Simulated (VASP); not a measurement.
# HfSiO4 (Hafnon): the relaxed cell at several levels, part 2 of 4

How close do the usual functionals, with and without dispersion, come to the cell of HfSiO4 (Hafnon)? The start is a cell from a database of measured crystal structures.

VASP 6.6.1, plane waves and PAW; the level of theory is named at each step.

So far. Step 2 (Relaxation with LDA): It ends with a largest force of 0.005 eV/Å and a pressure of -0.03 GPa. The volume lies -2.4 % from that of the database's start, which holds the thermal and zero-point expansion of its experiment. The conventional cell has a = 6.513 and c = 5.929 Å.

## (3) Relaxation with PBE

This step: PBE; plane waves and PAW (Hf_pv, Si, O) (VASP 6.6.1).

PBE, the usual starting point, adds the gradient of the density.

INCAR

```
SYSTEM = HfSiO4
PREC = Accurate
ENCUT = 560
EDIFF = 1E-06
NELM = 100
ISMEAR = -1
SIGMA = 0.05
LREAL = .FALSE.
ALGO = Normal
GGA = PE
NBANDS = 50
LASPH = .TRUE.
LORBIT = 11
LWAVE = .FALSE.
LCHARG = .FALSE.
KPAR = 8
IBRION = 2
NSW = 60
ISIF = 3
EDIFFG = -0.01
```

POSCAR

```
HfSiO4
1.0
   -3.2862500000      3.2862500000      2.9816000000
    3.2862500000     -3.2862500000      2.9816000000
    3.2862500000      3.2862500000     -2.9816000000
Hf Si O
2 2 8
Direct
    0.7500000000      0.2500000000      0.5000000000
    0.0000000000      0.0000000000      0.0000000000
    0.2500000000      0.7500000000      0.5000000000
    0.5000000000      0.5000000000      0.0000000000
    0.1353000000      0.3198000000      0.8155000000
    0.0698000000      0.7543000000      0.6845000000
    0.5043000000      0.3198000000      0.1845000000
    0.0698000000      0.3853000000      0.3155000000
    0.6147000000      0.9302000000      0.6845000000
    0.6802000000      0.8647000000      0.1845000000
    0.2457000000      0.9302000000      0.3155000000
    0.6802000000      0.4957000000      0.8155000000
```

KPOINTS

```
Automatic mesh
0
Gamma
5 5 5
0 0 0
```

PAW data sets: Hf_pv, Si and O (PBE family, release 64).

Run with:

```console
> mpirun -np 8 vasp_std
```

Log:

```text
[banner, memory and clock lines left out]
running    8 mpi-ranks, on    1 nodes
 distrk:  each k-point on    1 cores,    8 groups
 distr:  one band on    1 cores,    1 groups

 POSCAR found type information on POSCAR HfSiO
 POSCAR found :  3 types and      12 ions
 [... a notice as in an earlier step ...]

 LDA part: xc-table for (Slater+PW92), standard interpolation
 POSCAR, INCAR and KPOINTS ok, starting setup
 FFT: planning ... GRIDC
 FFT: planning ... GRID_SOFT
 FFT: planning ... GRID
 WAVECAR not read
 entering main loop
       N       E                     dE             d eps       ncg     rms          rms(c)
DAV:   1     0.476551105919E+03    0.47655E+03   -0.44171E+04  1800   0.157E+03
DAV:   2    -0.947922995676E+02   -0.57134E+03   -0.55313E+03  2174   0.380E+02
DAV:   3    -0.125277230985E+03   -0.30485E+02   -0.30333E+02  2190   0.837E+01
DAV:   4    -0.125659797048E+03   -0.38257E+00   -0.38204E+00  2344   0.103E+01
DAV:   5    -0.125664628281E+03   -0.48312E-02   -0.48293E-02  2246   0.108E+00    0.719E+01
DAV:   6    -0.108665596561E+03    0.16999E+02   -0.67482E+01  2048   0.374E+01    0.586E+01
DAV:   7    -0.108629268078E+03    0.36328E-01   -0.33658E+00  2276   0.838E+00    0.408E+01
DAV:   8    -0.108657305858E+03   -0.28038E-01   -0.61967E-01  2238   0.456E+00    0.118E+01
DAV:   9    -0.108607100044E+03    0.50206E-01   -0.22581E-01  2052   0.238E+00    0.263E+00
DAV:  10    -0.108607561430E+03   -0.46139E-03   -0.10335E-02  2280   0.550E-01    0.373E-01
DAV:  11    -0.108607476253E+03    0.85177E-04   -0.92844E-04  2174   0.155E-01    0.244E-01
DAV:  12    -0.108607595205E+03   -0.11895E-03   -0.15176E-04  2214   0.590E-02    0.736E-02
DAV:  13    -0.108607623506E+03   -0.28301E-04   -0.27638E-05  2230   0.276E-02    0.519E-02
DAV:  14    -0.108607623603E+03   -0.97112E-07   -0.11759E-06  1582   0.583E-03
   1 F= -.10860762E+03 E0= -.10860762E+03  d E =-.108608E+03
 curvature:   0.00 expect dE= 0.000E+00 dE for cont linesearch  0.000E+00
 trial: gam= 0.00000 g(F)=  0.108E+00 g(S)=  0.255E+00 ort = 0.000E+00 (trialstep = 0.100E+01)
 search vector abs. value=  0.363E+00
 bond charge predicted
       N       E                     dE             d eps       ncg     rms          rms(c)
DAV:   1    -0.109462480063E+03   -0.85486E+00   -0.56078E+01  1838   0.392E+01    0.137E+01
DAV:   2    -0.108577728173E+03    0.88475E+00   -0.40497E+00  2082   0.945E+00    0.324E+00
DAV:   3    -0.108478225805E+03    0.99502E-01   -0.18413E-01  2258   0.210E+00    0.139E+00
DAV:   4    -0.108451923843E+03    0.26302E-01   -0.59530E-02  2246   0.121E+00    0.165E+00
DAV:   5    -0.108450777085E+03    0.11468E-02   -0.50748E-03  2162   0.316E-01    0.120E+00
DAV:   6    -0.108449949912E+03    0.82717E-03   -0.14746E-03  2108   0.165E-01    0.188E-01
DAV:   7    -0.108449894814E+03    0.55098E-04   -0.18899E-04  2302   0.666E-02    0.178E-01
DAV:   8    -0.108449892848E+03    0.19661E-05   -0.31045E-05  2328   0.270E-02    0.184E-02
DAV:   9    -0.108449890335E+03    0.25130E-05   -0.66168E-06  2134   0.110E-02    0.142E-02
DAV:  10    -0.108449890183E+03    0.15219E-06   -0.37542E-07  1208   0.311E-03
   2 F= -.10844989E+03 E0= -.10844989E+03  d E =0.157733E+00
[...]
3 F= -.10866713E+03 E0= -.10866713E+03  d E =-.595040E-01
[...]
4 F= -.10866714E+03 E0= -.10866714E+03  d E =-.595170E-01
[...]
5 F= -.10866871E+03 E0= -.10866871E+03  d E =-.157308E-02
[...]
6 F= -.10866912E+03 E0= -.10866912E+03  d E =-.198396E-02
[...]
7 F= -.10866964E+03 E0= -.10866964E+03  d E =-.512116E-03
 trial-energy change:   -0.000512  1 .order   -0.000510   -0.000654   -0.000365
 step:   1.8401(harm=  1.8401)  dis= 0.00343  next Energy=  -108.669866 (dE=-0.741E-03)
 bond charge predicted
       N       E                     dE             d eps       ncg     rms          rms(c)
DAV:   1    -0.108669647432E+03   -0.10760E-04   -0.26128E-01  1800   0.251E+00    0.182E-01
DAV:   2    -0.108669985467E+03   -0.33804E-03   -0.50590E-03  2126   0.340E-01    0.149E-01
DAV:   3    -0.108669897931E+03    0.87536E-04   -0.79576E-05  2270   0.565E-02    0.835E-02
DAV:   4    -0.108669873971E+03    0.23961E-04   -0.99537E-05  2164   0.584E-02    0.734E-03
DAV:   5    -0.108669874575E+03   -0.60457E-06   -0.19686E-05  2028   0.224E-02    0.459E-03
DAV:   6    -0.108669874524E+03    0.51550E-07   -0.25033E-07  1044   0.255E-03
   8 F= -.10866987E+03 E0= -.10866987E+03  d E =-.749982E-03
 curvature:  -1.06 expect dE=-0.458E-04 dE for cont linesearch -0.758E-08
 trial: gam= 0.03575 g(F)=  0.250E-04 g(S)=  0.184E-04 ort = 0.258E-05 (trialstep = 0.102E+01)
 search vector abs. value=  0.448E-04
 reached required accuracy - stopping structural energy minimisation
```

Wall time 3.8 min (8 MPI ranks of AMD EPYC 7R43, shared host); peak memory 3.2 GiB; 30 min of CPU time.

OUTCAR, selected parts (step 3):

```text
 Found     18 irreducible k-points:

   NELECT =      76.0000    total number of electrons

 E-fermi :   4.1452

 k-point     1 :       0.0000    0.0000    0.0000
  band No.  band energies     occupation
    ...
     34       2.4557      2.00000
     35       2.5487      2.00000
     36       2.5487      2.00000
     37       2.5977      2.00000
     38       3.1315      2.00000
     39       8.8226      0.00000
     40       9.1376      0.00000
     41       9.1420      0.00000
     42       9.2470      0.00000
     43       9.2470      0.00000
    ...

 k-point     2 :       0.2000   -0.0000    0.0000
  band No.  band energies     occupation
    ...
     34       2.2530      2.00000
     35       2.4915      2.00000
     36       2.5619      2.00000
     37       2.7182      2.00000
     38       3.0576      2.00000
     39       8.7553      0.00000
     40       9.0309      0.00000
     41       9.2137      0.00000
     42       9.4285      0.00000
     43       9.7562      0.00000
    ...

  Total        0.0421087      0.0421087      0.0319785      0.0000000      0.0000000      0.0000000
  in kB        0.5127481      0.5127481      0.3893949      0.0000000      0.0000000      0.0000000
  external PRESSURE =       0.4716303 kB  Pullay stress =       0.0000000 kB

  energy-cutoff  :      560.00
  volume of cell :      131.58
      direct lattice vectors                 reciprocal lattice vectors
    -3.309870058  3.309870058  3.002592663     0.000000000  0.151063332  0.166522754
     3.309870058 -3.309870058  3.002592663     0.151063332  0.000000000  0.166522754
     3.309870058  3.309870058 -3.002592663     0.151063332  0.151063332  0.000000000

 POSITION                                       TOTAL-FORCE (eV/Angst)
 -----------------------------------------------------------------------------------
      0.00000      3.30987      1.50130        -0.000000     -0.000000      0.000000
      0.00000      0.00000      0.00000        -0.000000     -0.000000     -0.000000
      3.30987      0.00000      1.50130         0.000000     -0.000000      0.000000
      0.00000      0.00000      3.00259        -0.000000     -0.000000      0.000000
      3.30987      2.08711     -1.09067         0.000000     -0.006655     -0.004531
      4.53263      0.00000      0.41063         0.006655     -0.000000     -0.004531
     -0.00000      1.22276      1.91192        -0.000000      0.006655     -0.004531
      2.08711      0.00000      0.41063        -0.006655     -0.000000     -0.004531
      3.30987      1.22276      2.59197         0.000000      0.006655      0.004531
      1.22276     -0.00000      4.09326         0.006655     -0.000000      0.004531
      3.30987     -1.22276      2.59197         0.000000     -0.006655      0.004531
      2.08711      3.30987      1.09067        -0.006655     -0.000000      0.004531
 -----------------------------------------------------------------------------------
    total drift:                                0.000000      0.000000     -0.000000

  FREE ENERGIE OF THE ION-ELECTRON SYSTEM (eV)
  ---------------------------------------------------
  free  energy   TOTEN  =      -108.6698745237 eV

  energy  without entropy=     -108.6698745236  energy(sigma->0) =     -108.66987452

 total charge
# of ion       s       p       d       tot
------------------------------------------
    1        0.285   6.572   1.343   8.199
    2        0.285   6.572   1.343   8.199
    3        0.663   0.995   0.000   1.659
    4        0.663   0.995   0.000   1.659
    5        1.554   3.608   0.000   5.162
    6        1.554   3.608   0.000   5.162
    7        1.554   3.608   0.000   5.162
    8        1.554   3.608   0.000   5.162
    9        1.554   3.608   0.000   5.162
   10        1.554   3.608   0.000   5.162
   11        1.554   3.608   0.000   5.162
   12        1.554   3.608   0.000   5.162
--------------------------------------------------
tot         14.327  43.995   2.686  61.009

[... 9 parts as in an earlier step ...]

[... 5 further parts left out ...]
```

Relaxation path:

```csv
step,energy less that of the first step (eV),largest force (eV/Å),pressure (GPa),volume (Å³)
1,0.0000,0.5291,5.69,128.80
2,0.1577,1.1555,-8.54,136.04
3,-0.0595,0.1224,0.39,131.20
4,-0.0595,0.1113,0.48,131.15
5,-0.0611,0.0742,-0.25,131.78
6,-0.0615,0.0427,-0.08,131.58
7,-0.0620,0.0251,-0.01,131.58
8,-0.0623,0.0081,0.05,131.58
```

```csv
"conventional cell, symmetrised",before,after,change
a (Å),6.572,6.620,+0.7 %
b (Å),6.572,6.620,+0.7 %
c (Å),5.963,6.005,+0.7 %
volume (Å³/atom),10.73,10.96,+2.2 %
```

The relaxed structure:

```
Hf Si O
1.0
    -3.30987    3.30987    3.00259
     3.30987   -3.30987    3.00259
     3.30987    3.30987   -3.00259
Hf Si O
2 2 8
Cartesian
  0.0000 3.3099 1.5013
  0.0000 0.0000 0.0000
  3.3099 0.0000 1.5013
  0.0000 0.0000 3.0026
  3.3099 2.0871 -1.0907
  4.5326 0.0000 0.4106
  0.0000 1.2228 1.9119
  2.0871 0.0000 0.4106
  3.3099 1.2228 2.5920
  1.2228 0.0000 4.0933
  3.3099 -1.2228 2.5920
  2.0871 3.3099 1.0907
```

This step gave:

```
free energy (TOTEN)             : -108.6699 eV
Fermi energy                    : 4.145 eV
pressure                        : 0.04716 GPa
least direct gap at k           : 0, 0, 0
SCF cycles over all ionic steps : 62
gap on the k-mesh               : 5.331 eV
least direct gap on the k-mesh  : 5.691 eV
```

It ends at 10.96 Å³/atom, +2.2 % from the start, with 0.05 GPa left. The conventional cell has a = 6.620 and c = 6.005 Å.

## (4) Relaxation with r2SCAN

This step: r2SCAN; plane waves and PAW (Hf_pv, Si, O) (VASP 6.6.1).

r2SCAN adds the kinetic-energy density, costs more than a GGA and is run with LASPH.

Edit INCAR of step 3 so:

```diff
@@ -9,5 +9,5 @@
 ALGO = Normal
-GGA = PE
+METAGGA = R2SCAN
+LASPH = .TRUE.
 NBANDS = 50
-LASPH = .TRUE.
 LORBIT = 11
```

POSCAR is that of step 3.

KPOINTS is that of step 3.

Run with:

```console
> mpirun -np 8 vasp_std
```

Log:

```text
[banner, memory and clock lines left out]
running    8 mpi-ranks, on    1 nodes
[...]
[... a notice as in an earlier step ...]

 [... a notice as in an earlier step ...]

 LDA part: xc-table for (None), standard interpolation
 POSCAR, INCAR and KPOINTS ok, starting setup
[...]
entering main loop
       N       E                     dE             d eps       ncg     rms          rms(c)
DAV:   1     0.380181858279E+03    0.38018E+03   -0.45210E+04  1800   0.161E+03
DAV:   2    -0.205260911523E+03   -0.58544E+03   -0.56683E+03  2172   0.389E+02
DAV:   3    -0.236326295213E+03   -0.31065E+02   -0.30909E+02  2174   0.854E+01
DAV:   4    -0.236719398387E+03   -0.39310E+00   -0.39256E+00  2344   0.105E+01
[...]
DAV:  15    -0.197658299289E+03    0.47803E-05   -0.10913E-05  2048   0.146E-02    0.367E-02
DAV:  16    -0.197658295368E+03    0.39211E-05   -0.45576E-07  1228   0.441E-03    0.122E-02
DAV:  17    -0.197658295028E+03    0.33984E-06   -0.83998E-08  1120   0.165E-03
   1 F= -.19765830E+03 E0= -.19765830E+03  d E =-.197658E+03
[... from here on, the cycles between the ionic steps are left out ...]
   2 F= -.19765339E+03 E0= -.19765339E+03  d E =0.490606E-02
   3 F= -.19766589E+03 E0= -.19766589E+03  d E =-.759255E-02
   4 F= -.19766561E+03 E0= -.19766561E+03  d E =0.281184E-03
   5 F= -.19766634E+03 E0= -.19766634E+03  d E =-.455890E-03
   6 F= -.19766634E+03 E0= -.19766634E+03  d E =-.455306E-03
   7 F= -.19766647E+03 E0= -.19766647E+03  d E =-.128919E-03
 trial-energy change:   -0.000129  1 .order   -0.000115   -0.000204   -0.000026
 step:   0.8678(harm=  0.9066)  dis= 0.00016  next Energy=  -197.666473 (dE=-0.130E-03)
 reached required accuracy - stopping structural energy minimisation
```

Wall time 13 min (8 MPI ranks); peak memory 3.1 GiB; 1.7 h of CPU time.

OUTCAR, selected parts (step 4):

```text
  Total       -0.0167469     -0.0167469      0.0094913      0.0000000     -0.0000000      0.0000000
  in kB       -0.2094231     -0.2094231      0.1186908      0.0000000     -0.0000000      0.0000000
  external PRESSURE =      -0.1000518 kB  Pullay stress =       0.0000000 kB

 POSITION                                       TOTAL-FORCE (eV/Angst)
 -----------------------------------------------------------------------------------
     -0.00000      3.27735      1.49103        -0.000000      0.000000     -0.000000
      0.00000     -0.00000      0.00000        -0.000000      0.000000      0.000000
      3.27735     -0.00000      1.49103        -0.000000      0.000000      0.000000
      0.00000      0.00000      2.98206        -0.000000      0.000000     -0.000000
      3.27735      2.06368     -1.07817        -0.000000     -0.002484      0.005945
      4.49101      0.00000      0.41286         0.002484      0.000000      0.005945
     -0.00000      1.21366      1.90389        -0.000000      0.002484      0.005945
      2.06368     -0.00000      0.41286        -0.002484      0.000000      0.005945
      3.27735      1.21366      2.56920        -0.000000      0.002484     -0.005945
      1.21366      0.00000      4.06023         0.002484      0.000000     -0.005945
      3.27735     -1.21366      2.56920        -0.000000     -0.002484     -0.005945
      2.06368      3.27735      1.07817        -0.002484      0.000000     -0.005945
 -----------------------------------------------------------------------------------
    total drift:                                0.000000      0.000000     -0.000000

  FREE ENERGIE OF THE ION-ELECTRON SYSTEM (eV)
  ---------------------------------------------------
  free  energy   TOTEN  =      -197.6664718078 eV

  energy  without entropy=     -197.6664718078  energy(sigma->0) =     -197.66647181

[... 2 parts as in an earlier step ...]

[... 2 further parts left out ...]
[key lines of the parts left out:]
E-fermi :   3.9717
```

The PAW data sets were made with PBE, which is usual practice but a small mismatch for other functionals.

The steps of the relaxation:

```csv
step,energy less that of the first step (eV),largest force (eV/Å),pressure (GPa),volume (Å³)
1,0.0000,0.2735,-0.80,128.80
2,0.0049,0.4217,0.13,127.80
3,-0.0076,0.0359,-0.45,128.36
4,-0.0073,0.0419,0.72,127.79
5,-0.0080,0.0051,0.05,128.11
6,-0.0080,0.0058,0.08,128.10
7,-0.0082,0.0064,-0.01,128.12
```

```csv
"conventional cell, symmetrised",before,after,change
a (Å),6.572,6.555,-0.3 %
b (Å),6.572,6.555,-0.3 %
c (Å),5.963,5.964,+0.0 %
volume (Å³/atom),10.73,10.68,-0.5 %
```

Final coordinates:

```xyz
12
Lattice="-3.2773 3.2773 2.9821 3.2773 -3.2773 2.9821 3.2773 3.2773 -2.9821" Properties=species:S:1:pos:R:3 pbc="T T T"
Hf    0.0000    3.2773    1.4910
Hf    0.0000    0.0000    0.0000
Si    3.2773    0.0000    1.4910
Si    0.0000    0.0000    2.9821
O     3.2773    2.0637   -1.0782
O     4.4910    0.0000    0.4129
O     0.0000    1.2137    1.9039
O     2.0637    0.0000    0.4129
O     3.2773    1.2137    2.5692
O     1.2137    0.0000    4.0602
O     3.2773   -1.2137    2.5692
O     2.0637    3.2773    1.0782
```

It ends at 10.68 Å³/atom, -0.5 % from the start, with -0.01 GPa left. The conventional cell has a = 6.555 and c = 5.964 Å.

## (5) Relaxation with PBE + D3(BJ)

This step: PBE with D3(BJ); plane waves and PAW (Hf_pv, Si, O) (VASP 6.6.1).

A dispersion term adds the long-range attraction that semilocal functionals lack. D3 with Becke-Johnson damping keeps a finite attraction at short range.

Edit INCAR of step 4 so:

```diff
@@ -9,5 +9,6 @@
 ALGO = Normal
-METAGGA = R2SCAN
+GGA = PE
+IVDW = 12
+NBANDS = 50
 LASPH = .TRUE.
-NBANDS = 50
 LORBIT = 11
```

POSCAR is that of step 4.

KPOINTS is that of step 4.

Run with:

```console
> mpirun -np 8 vasp_std
```

Log:

```text
[... set-up lines as in an earlier step ...]
 entering main loop
       N       E                     dE             d eps       ncg     rms          rms(c)
[... 14 cycles as in an earlier step ...]
   1 F= -.11111232E+03 E0= -.11111232E+03  d E =-.111112E+03
[...]
2 F= -.11103154E+03 E0= -.11103154E+03  d E =0.807857E-01
[...]
3 F= -.11113723E+03 E0= -.11113723E+03  d E =-.249123E-01
[...]
4 F= -.11113723E+03 E0= -.11113723E+03  d E =-.249121E-01
[...]
5 F= -.11113755E+03 E0= -.11113755E+03  d E =-.319220E-03
[...]
6 F= -.11113756E+03 E0= -.11113756E+03  d E =-.322561E-03
[...]
reached required accuracy - stopping structural energy minimisation
```

The job ended after 2.6 min (8 MPI ranks; peak memory 3.4 GiB; 21 min of CPU time).

Parts of OUTCAR (step 5):

```text
 Edisp (eV)   -2.48775

 Edisp (eV)   -2.48819

  Total       0.10504     0.10504     0.10869     0.00000     0.00000     0.00000
  in kB       1.29838     1.29838     1.34347     0.00000     0.00000     0.00000
  external pressure =        1.31 kB  Pullay stress =        0.00 kB

 POSITION                                       TOTAL-FORCE (eV/Angst)
 -----------------------------------------------------------------------------------
      0.00000      3.29040      1.49653        -0.000000      0.000000     -0.000000
      0.00000     -0.00000      0.00000         0.000000      0.000000     -0.000000
      3.29040      0.00000      1.49653         0.000000      0.000000     -0.000000
      0.00000      0.00000      2.99306         0.000000      0.000000     -0.000000
      3.29040      2.07038     -1.08515        -0.000000      0.008152     -0.003474
      4.51042      0.00000      0.41138        -0.008152     -0.000000     -0.003474
      0.00000      1.22002      1.90791        -0.000000     -0.008152     -0.003474
      2.07038      0.00000      0.41138         0.008152      0.000000     -0.003474
      3.29040      1.22002      2.58168         0.000000     -0.008152      0.003474
      1.22002      0.00000      4.07821        -0.008152      0.000000      0.003474
      3.29040     -1.22002      2.58168         0.000000      0.008152      0.003474
      2.07038      3.29040      1.08515         0.008152      0.000000      0.003474
 -----------------------------------------------------------------------------------
    total drift:                               -0.000000     -0.000000      0.000000

  FREE ENERGIE OF THE ION-ELECTRON SYSTEM (eV)
  ---------------------------------------------------
  free  energy   TOTEN  =      -111.1375564806 eV

  energy  without entropy=     -111.1375564806  energy(sigma->0) =     -111.13755648

[... 2 parts as in an earlier step ...]

[... 2 further parts left out ...]
[key lines of the parts left out:]
E-fermi :   4.3690
```

Step by step:

```csv
step,energy less that of the first step (eV),largest force (eV/Å),pressure (GPa),volume (Å³)
1,0.0000,0.5284,2.45,128.80
2,0.0808,1.0010,-5.01,131.88
3,-0.0249,0.0268,-0.14,129.78
4,-0.0249,0.0289,-0.09,129.76
5,-0.0252,0.0108,0.08,129.64
6,-0.0252,0.0089,0.13,129.62
```

```csv
"conventional cell, symmetrised",before,after,change
a (Å),6.572,6.581,+0.1 %
b (Å),6.572,6.581,+0.1 %
c (Å),5.963,5.986,+0.4 %
volume (Å³/atom),10.73,10.80,+0.6 %
```

The relaxed structure:

```xyz
12
Lattice="-3.2904 3.2904 2.9931 3.2904 -3.2904 2.9931 3.2904 3.2904 -2.9931" Properties=species:S:1:pos:R:3 pbc="T T T"
Hf    0.0000    3.2904    1.4965
Hf    0.0000    0.0000    0.0000
Si    3.2904    0.0000    1.4965
Si    0.0000    0.0000    2.9931
O     3.2904    2.0704   -1.0851
O     4.5104    0.0000    0.4114
O     0.0000    1.2200    1.9079
O     2.0704    0.0000    0.4114
O     3.2904    1.2200    2.5817
O     1.2200    0.0000    4.0782
O     3.2904   -1.2200    2.5817
O     2.0704    3.2904    1.0851
```

It ends at 10.80 Å³/atom, +0.6 % from the start, with 0.13 GPa left. The conventional cell has a = 6.581 and c = 5.986 Å. Against plain PBE, the dispersion term moves a by -0.6 % and c by -0.3 %.

(Continued in part 3 of 4.)

[Lines on the potential files, build, host, timing and source positions are cut from VASP's logs without a mark.]

[Logs are printed without paths, hosts, clocks, repeated set-up lines and the standing remarks that a program may print on its own settings, such as how far it seeks lower states.]

[Hosts, paths, dates, database ids (printed as entryN), source tags and the programs' standing remarks are cut or masked in the printed files.]

[A measured line is paired with the nearest computed mode of its activity, which favours agreement.]

[In band tables of VASP the shares of atoms and orbitals are scaled to a sum of 1 inside the atoms' spheres.]
